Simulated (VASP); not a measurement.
Here is a VASP 6.6.1 calculation.

The input INCAR:

```
SYSTEM = K2TlInF6
  ALGO = Normal
  EDIFF = 1E-6
  ENCUT = 520
  GGA = PS
  ISIF = 2
  ISMEAR = 0
  LASPH = .TRUE.
  LCHARG = .TRUE.
  LELF = .TRUE.
  LREAL = .FALSE.
  LVHAR = .TRUE.
  LWAVE = .FALSE.
  NBANDS = 54
  NELM = 80
  PREC = Accurate
  SIGMA = 0.01
```

KPOINTS

```
k-points
0
G
  3 3 3
  0 0 0
```

POSCAR

```
K2TlInF6
1.0
    0.0000000000      4.6423384032      4.6423384032
    4.6423384032      0.0000000000      4.6423384032
    4.6423384032      4.6423384032      0.0000000000
K Tl In F
2 1 1 6
Direct
    0.7500000000      0.7500000000      0.7500000000
    0.2500000000      0.2500000000      0.2500000000
    0.0000000000      0.0000000000      0.0000000000
    0.5000000000      0.5000000000      0.5000000000
    0.7236683828      0.2763316172      0.2763316172
    0.2763316172      0.2763316172      0.7236683828
    0.2763316172      0.7236683828      0.7236683828
    0.2763316172      0.7236683828      0.2763316172
    0.7236683828      0.2763316172      0.7236683828
    0.7236683828      0.7236683828      0.2763316172
```

Potentials or basis: VASP PAW PBE potentials, release 64 (K_sv, Tl_d, In_d, F).

Run with:

```sh
$ cat potpaw_PBE.64/K_sv/POTCAR potpaw_PBE.64/Tl_d/POTCAR potpaw_PBE.64/In_d/POTCAR potpaw_PBE.64/F/POTCAR > POTCAR
$ mpirun -np 1 vasp_std > vasp.out
```

(1) Predict the largest force.

(2) What does it give for the band gap on the k mesh?

## Answers

(1) 0.073 eV/Å.

(2) 3.70 eV (least direct gap 4.07 eV).

Caveat: the PAW data sets were made with another functional, which shifts forces and pressure a little; spin-orbit coupling is left out, which moves the levels of the heavy elements.

Timing: a run of the PBEsol single point behind this (10 atoms in its input) took 70 s (wall time) on one MPI rank of Intel Xeon Platinum 8259CL (Skylake/Cascade Lake). The host was shared with other jobs, which can slow a run.
